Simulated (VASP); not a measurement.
# BaLiF3 (Cmmm) in VASP: notebook

One crystal, BaLiF3, is run at these levels: PBEsol; tasks: single point.

Everything below comes from runs of VASP 6.6.1. Logs are shortened: lines on timing, memory, paths and dates and some standing lists are left out, and cuts for length are marked.

**1. The cell of the first run**

Symmetry: Cmmm, No. 65, orthorhombic system. The conventional cell has a = 5.376 Å, b = 5.905 Å, c = 3.989 Å, α = 90.00°, β = 90.00°, γ = 90.00°. Ba (site symmetry mmm) is surrounded by 12 F at 2.69 to 2.95 Å. Li (site symmetry mmm) has 6 F at 1.99 to 2.00 Å as nearest neighbours. F (site symmetry mmm) has 2 Li at 1.99 Å as nearest neighbours. Around F (site symmetry 2/m) lie 2 Li at 2.00 Å.

The cell comes from a database or a generator and needn't be the stable form of this composition.

**2. Single point, PBEsol (strain +0.0937 x Voigt [0, 0, 0, 1, 0, 0], atoms carried along)**

Input file INCAR:

```
SYSTEM = BaLiF3
PREC = Accurate
ENCUT = 520
EDIFF = 1E-6
ISMEAR = 0
SIGMA = 0.05
LREAL = .FALSE.
LASPH = .TRUE.
NELM = 100
ALGO = Normal
ISIF = 2
LWAVE = .FALSE.
LCHARG = .FALSE.
GGA = PS
NBANDS = 25
```

Input file KPOINTS:

```
Automatic mesh
0
G
  6 6 6
  0 0 0
```

Input file POSCAR:

```
BaLiF3
1.0
    3.9885816400      0.0000000000      0.0000000000
    0.0000000000      3.9885816400      0.1868650498
    0.0000000000      0.1868650498      3.9885816400
Ba Li F
1 1 3
Direct
    0.0000000000      0.0000000000      0.0000000000
    0.5000000000      0.5000000000      0.5000000000
    0.0000000000      0.5000000000      0.5000000000
    0.5000000000      0.5000000000      0.0000000000
    0.5000000000      0.0000000000      0.5000000000
```

Potentials or basis: VASP PAW PBE potentials, release 64 (Ba_sv, Li_sv, F).

On the command line:

```bash
$ cat potpaw_PBE.64/Ba_sv/POTCAR potpaw_PBE.64/Li_sv/POTCAR potpaw_PBE.64/F/POTCAR > POTCAR
$ mpirun -np 1 vasp_std > vasp.out
```

OUTCAR:

```text
SYSTEM = BaLiF3
   PREC = Accurate
   ENCUT = 520
   EDIFF = 1E-6
   ISMEAR = 0
   LREAL = .FALSE.
   LASPH = .TRUE.
   NELM = 100
   ISIF = 2
   GGA = PS

 ion  position               nearest neighbor table
   1  0.000  0.000  0.000-   3 2.69   3 2.69   4 2.82   5 2.82   5 2.82   4 2.82   4 2.82   5 2.82
                             5 2.82   4 2.82   3 2.95   3 2.95   2 3.35   2 3.35   2 3.35   2 3.35
   2  0.500  0.500  0.500-   3 1.99   3 1.99   5 2.00   4 2.00   5 2.00   4 2.00   1 3.35   1 3.35
                             1 3.35   1 3.35   1 3.56   1 3.56   1 3.56   1 3.56
   3  0.000  0.500  0.500-   2 1.99   2 1.99   1 2.69   1 2.69   1 2.95   1 2.95
   4  0.500  0.500  0.000-   2 2.00   2 2.00   1 2.82   1 2.82   1 2.82   1 2.82
   5  0.500  0.000  0.500-   2 2.00   2 2.00   1 2.82   1 2.82   1 2.82   1 2.82

  LATTYP: Found a base centered orthorhombic cell.
 ALAT       =     5.3764391622
 B/A-ratio  =     1.0983056182
 C/A-ratio  =     0.7418630658

  Lattice vectors:

 A1 = (   0.0000000000,  -0.1868650498,  -3.9885816400)
 A2 = (   0.0000000000,   3.9885816400,   0.1868650498)
 A3 = (   3.9885816400,   0.0000000000,   0.0000000000)

Analysis of symmetry for initial positions (statically):
=====================================================================
 Subroutine PRICEL returns:
 Original cell was already a primitive cell.

 Routine SETGRP: Setting up the symmetry group for a
 base centered orthorhombic supercell.

 Subroutine GETGRP returns: Found  8 space group operations
 (whereof  8 operations were pure point group operations)
 out of a pool of  8 trial point group operations.

The static configuration has the point symmetry D_2h.

Analysis of symmetry for dynamics (positions and initial velocities):
=====================================================================
 Subroutine PRICEL returns:
 Original cell was already a primitive cell.

 Routine SETGRP: Setting up the symmetry group for a
 base centered orthorhombic supercell.

 Subroutine GETGRP returns: Found  8 space group operations
 (whereof  8 operations were pure point group operations)
 out of a pool of  8 trial point group operations.

The dynamic configuration has the point symmetry D_2h.

 Subroutine INISYM returns: Found  8 space group operations
 (whereof  8 operations are pure point group operations),
 and found     1 'primitive' translations

----------------------------------------------------------------------------------------

                                     Primitive cell

  volume of cell :      63.3142

  direct lattice vectors                    reciprocal lattice vectors
     3.988581640  0.000000000  0.000000000     0.250715691  0.000000000  0.000000000
     0.000000000  3.988581640  0.186865050     0.000000000  0.251267203 -0.011771868
     0.000000000  0.186865050  3.988581640     0.000000000 -0.011771868  0.251267203

  length of vectors
     3.988581640  3.992956554  3.992956554     0.250715691  0.251542807  0.251542807

  position of ions in fractional coordinates (direct lattice)
     0.000000000  0.000000000  0.000000000
     0.500000000  0.500000000  0.500000000
     0.000000000  0.500000000  0.500000000
     0.500000000  0.500000000  0.000000000
     0.500000000  0.000000000  0.500000000

  ion indices of the primitive-cell ions
   primitive index   ion index
                 1           1
                 2           2
                 3           3
                 4           4
                 5           5

----------------------------------------------------------------------------------------

 KPOINTS: Automatic mesh

Automatic generation of k-mesh.
 Grid dimensions read from file:
 generate k-points for:    6    6    6

 Generating k-lattice:

  Cartesian coordinates                     Fractional coordinates (reciprocal lattice)
     0.041785948  0.000000000  0.000000000     0.166666667  0.000000000  0.000000000
     0.000000000  0.041877867 -0.001961978     0.000000000  0.166666667  0.000000000
     0.000000000 -0.001961978  0.041877867     0.000000000  0.000000000  0.166666667

  Length of vectors
     0.041785948  0.041923801  0.041923801

  Shift w.r.t. Gamma in fractional coordinates (k-lattice)
     0.000000000  0.000000000  0.000000000

 Subroutine IBZKPT returns following result:
 ===========================================

 Found     52 irreducible k-points:

 Following reciprocal coordinates:
            Coordinates               Weight
  0.000000  0.000000  0.000000      1.000000
  0.166667  0.000000  0.000000      2.000000
  0.333333  0.000000  0.000000      2.000000
  0.500000  0.000000  0.000000      1.000000
  0.000000  0.166667  0.000000      4.000000
  0.166667  0.166667  0.000000      8.000000
[... 16 lines left out ...]
  0.333333  0.333333  0.166667      8.000000
  0.500000  0.333333  0.166667      4.000000
 [... further k-points ...]
   k-points           NKPTS =     52   k-points in BZ     NKDIM =     52   number of bands    NBANDS=     25
   number of dos      NEDOS =    301   number of ions     NIONS =      5
   total plane-waves  NPLWV =  27000
   dimension x,y,z NGX =    30 NGY =   30 NGZ =   30
   dimension x,y,z NGXF=    60 NGYF=   60 NGZF=   60
   ions per type =               1   1   3
   NGX,Y,Z   is equivalent  to a cutoff of  12.50, 12.49, 12.49 a.u.
   NGXF,Y,Z  is equivalent  to a cutoff of  25.01, 24.98, 24.98 a.u.
 SYSTEM =  BaLiF3
   PREC   = accura    normal or accurate (medium, high low for compatibility)
   ISTART =      0    job   : 0-new  1-cont  2-samecut
   ICHARG =      2    charge: 1-file 2-atom 10-const
   ISPIN  =      1    spin polarized calculation?
   LNONCOLLINEAR =      F non collinear calculations
   LSORBIT =      F    spin-orbit coupling
   LASPH  =      T    aspherical Exc in radial PAW
   ENCUT  =  520.0 eV  38.22 Ry    6.18 a.u.   7.42  7.42  7.42*2*pi/ulx,y,z
   NELM   =    100;   NELMIN=  2; NELMDL= -5     # of ELM steps
   EDIFF  = 0.1E-05   stopping-criterion for ELM
   LREAL  =      F    real-space projection
   EDIFFG = 0.1E-04   stopping-criterion for IOM
   NSW    =      0    number of steps for IOM
   IBRION =     -1    ionic relax: 0-MD 1-quasi-New 2-CG
   NFREE  =      0    steps in history (QN), initial steepest desc. (CG)
   ISIF   =      2    stress and relaxation
   ISYM   =      2    0-nonsym 1-usesym 2-fastsym
   POTIM  = 0.5000    time-step for ionic-motion
   TEBEG  =    0.0;   TEEND  =   0.0 temperature during run
   PSTRESS=    0.0 pullay stress
   NELECT =      34.0000    total number of electrons
   NUPDOWN=      -1.0000    fix difference up-down
   EMIN   =  10.00;   EMAX   =-10.00  energy-range for DOS
   EFERMI =   0.00;   METHOD = LEGACY
   ISMEAR =     0;   SIGMA  =   0.05  broadening in eV -4-tet -1-fermi 0-gaus
   EFERMI_NEDOS =   21; number of points for ismear=-14 and -15
   IALGO  =     38    algorithm
   IMIX   =      4    mixing-type and parameters
     AMIX     =   0.40;   BMIX     =  1.00
     AMIX_MAG =   1.60;   BMIX_MAG =  1.00
  volume/ion in A,a.u.               =      12.66        85.45
  Fermi-wavevector in a.u.,A,eV,Ry     =   1.330661  2.514585 24.091273  1.770659
  Thomas-Fermi vector in A             =   2.459731
   LORBIT       =      0    0 simple, 1 ext, 2 COOP (PROOUT), +10 PAW based schemes
   GGA     = PS    functional components
   LHFCALC =     F    Hartree Fock is set to
   AEXX    =    0.0000 exact exchange contribution
   IVDW    =     0    specifies the selected vdW correction
   LEPSILON=     F    determine dielectric tensor
   LRPA    =     F    only Hartree local field effects (RPA)
 non-spin polarized calculation
 Gauss-broadening in eV      SIGMA  =   0.05
  energy-cutoff  :      520.00
  volume of cell :       63.31
 maximum number of plane-waves:      1733
 NGX is ok and might be reduce to    30
   NGX = 15   NGY = 15   NGZ = 15

 number of electron      33.9999946 magnetization

 Free energy of the ion-electron system (eV)
  ---------------------------------------------------
  ext. energy  EPLUGINS =         0.00000000
  ---------------------------------------------------
  free energy    TOTEN  =       -27.42336819 eV

  energy without entropy =      -27.42336819  energy(sigma->0) =      -27.42336819

 E-fermi :  -0.0508     XC(G=0): -10.3834

 val. band max:       -0.3428462591   @ k =   0.0000   0.0000   0.0000
 cond. band min:       5.8586765238   @ k =   0.0000   0.0000   0.0000
 fundamental gap:      6.2015227828
 Fermi energy:        -0.0508461969

 k-point     1 :       0.0000    0.0000    0.0000
  band No.  band energies     occupation
      1     -40.7312      2.00000
      2     -24.1586      2.00000
      3     -20.1200      2.00000
      4     -19.7768      2.00000
      5     -19.6944      2.00000
      6      -9.2632      2.00000
[... 17 lines left out ...]
     24      15.6836      0.00000
     25      16.1010      0.00000

 k-point     2 :       0.1667    0.0000    0.0000
  band No.  band energies     occupation
      1     -40.7307      2.00000
      2     -24.1212      2.00000
      3     -20.1405      2.00000
      4     -19.8306      2.00000
      5     -19.6903      2.00000
      6      -9.2170      2.00000
[... 17 lines left out ...]
     24      15.3287      0.00000
     25      16.0165      0.00000

 k-point     3 :       0.3333    0.0000    0.0000
  band No.  band energies     occupation
      1     -40.7299      2.00000
      2     -24.0432      2.00000
      3     -20.2018      2.00000
      4     -19.9214      2.00000
      5     -19.6830      2.00000
      6      -9.1204      2.00000
[... 17 lines left out ...]
     24      14.2593      0.00000
     25      16.3140      0.00000

 k-point     4 :       0.5000    0.0000    0.0000
  band No.  band energies     occupation
      1     -40.7295      2.00000
      2     -24.0023      2.00000
      3     -20.2451      2.00000
      4     -19.9557      2.00000
      5     -19.6793      2.00000
      6      -9.1042      2.00000
[... 17 lines left out ...]
     24      13.0006      0.00000
     25      14.7761      0.00000

 k-point     5 :       0.0000    0.1667    0.0000
  band No.  band energies     occupation
      1     -40.7308      2.00000
      2     -24.1194      2.00000
      3     -20.1510      2.00000
      4     -19.7917      2.00000
      5     -19.7256      2.00000
      6      -9.1883      2.00000
[... 17 lines left out ...]
     24      15.1498      0.00000
     25      16.3072      0.00000

 k-point     6 :       0.1667    0.1667    0.0000
  band No.  band energies     occupation
      1     -40.7304      2.00000
      2     -24.0844      2.00000
      3     -20.1598      2.00000
      4     -19.8444      2.00000
      5     -19.7255      2.00000
      6      -9.2146      2.00000
[... 17 lines left out ...]
     24      15.3118      0.00000
     25      15.4190      0.00000
[... 393 lines left out ...]
 k-point    21 :       0.0000    0.3333    0.1667
  band No.  band energies     occupation
      1     -40.7296      2.00000
      2     -24.0165      2.00000
      3     -20.1997      2.00000
      4     -19.8740      2.00000
      5     -19.7665      2.00000
      6      -9.2683      2.00000
[... 17 lines left out ...]
     24      13.9896      0.00000
     25      15.9834      0.00000

 k-point    22 :       0.1667    0.3333    0.1667
  band No.  band energies     occupation
      1     -40.7292      2.00000
      2     -23.9893      2.00000
      3     -20.1879      2.00000
      4     -19.9046      2.00000
      5     -19.7787      2.00000
      6      -9.3093      2.00000
[... 17 lines left out ...]
     24      14.2952      0.00000
     25      15.4804      0.00000

 k-point    23 :       0.3333    0.3333    0.1667
  band No.  band energies     occupation
      1     -40.7284      2.00000
      2     -23.9333      2.00000
      3     -20.1561      2.00000
      4     -19.9837      2.00000
      5     -19.7957      2.00000
      6      -9.4228      2.00000
[... 17 lines left out ...]
     24      14.4550      0.00000
     25      14.6924      0.00000

 k-point    24 :       0.5000    0.3333    0.1667
  band No.  band energies     occupation
      1     -40.7280      2.00000
      2     -23.9045      2.00000
      3     -20.1263      2.00000
      4     -20.0400      2.00000
      5     -19.8021      2.00000
      6      -9.4254      2.00000
[... 17 lines left out ...]
     24      13.3176      0.00000
     25      14.7628      0.00000

 [... further k-points ...]
[... 5 lines left out ...]
  --------------------------------------------------------------------------------------
  -------------------------------------------------------------------------------------
  Total       -0.3033153      0.0476406      0.0476406      0.0000000     -1.8607747      0.0000000
  in kB       -7.6754476      1.2055532      1.2055532      0.0000000    -47.0872373      0.0000000
  external PRESSURE =      -1.7547804 kB  Pullay stress =       0.0000000 kB

 VOLUME and BASIS-vectors are now :
 -----------------------------------------------------------------------------
  energy-cutoff  :      520.00
  volume of cell :       63.31
      direct lattice vectors                 reciprocal lattice vectors
     3.988581640  0.000000000  0.000000000     0.250715691  0.000000000  0.000000000
     0.000000000  3.988581640  0.186865050     0.000000000  0.251267203 -0.011771868
     0.000000000  0.186865050  3.988581640     0.000000000 -0.011771868  0.251267203

 POSITION                                       TOTAL-FORCE (eV/Angst)
 -----------------------------------------------------------------------------------
      0.00000      0.00000      0.00000         0.000000     -0.000000      0.000000
      1.99429      2.08772      2.08772         0.000000     -0.000000      0.000000
      0.00000      2.08772      2.08772         0.000000     -0.000000     -0.000000
      1.99429      1.99429      0.09343         0.000000      0.000000      0.000000
      1.99429      0.09343      1.99429         0.000000     -0.000000      0.000000
 -----------------------------------------------------------------------------------
    total drift:                                0.000000      0.000000     -0.000000

  FREE ENERGIE OF THE ION-ELECTRON SYSTEM (eV)
  ---------------------------------------------------
  free  energy   TOTEN  =       -27.4233681912 eV

  energy  without entropy=      -27.4233681912  energy(sigma->0) =      -27.42336819
```

Run time: 72 s. Hardware: 1 thread of Intel Xeon Platinum 8488C (Sapphire Rapids), shared host; peak memory 0.21 GiB.

What came out:

- Free energy: -27.4234 eV
- Band gap on the k mesh: 6.20 eV, direct

Caveat: the cutoff is under 1.25 times the usual one of these potentials, so pressure, stress and relaxed cells hold a basis-set (Pulay) error; the PAW data sets were made with another functional, which shifts forces and pressure a little; spin-orbit coupling is left out, which moves the levels of the heavy elements. A k mesh can miss the band edges.

(Continued in part 2 of 2.)
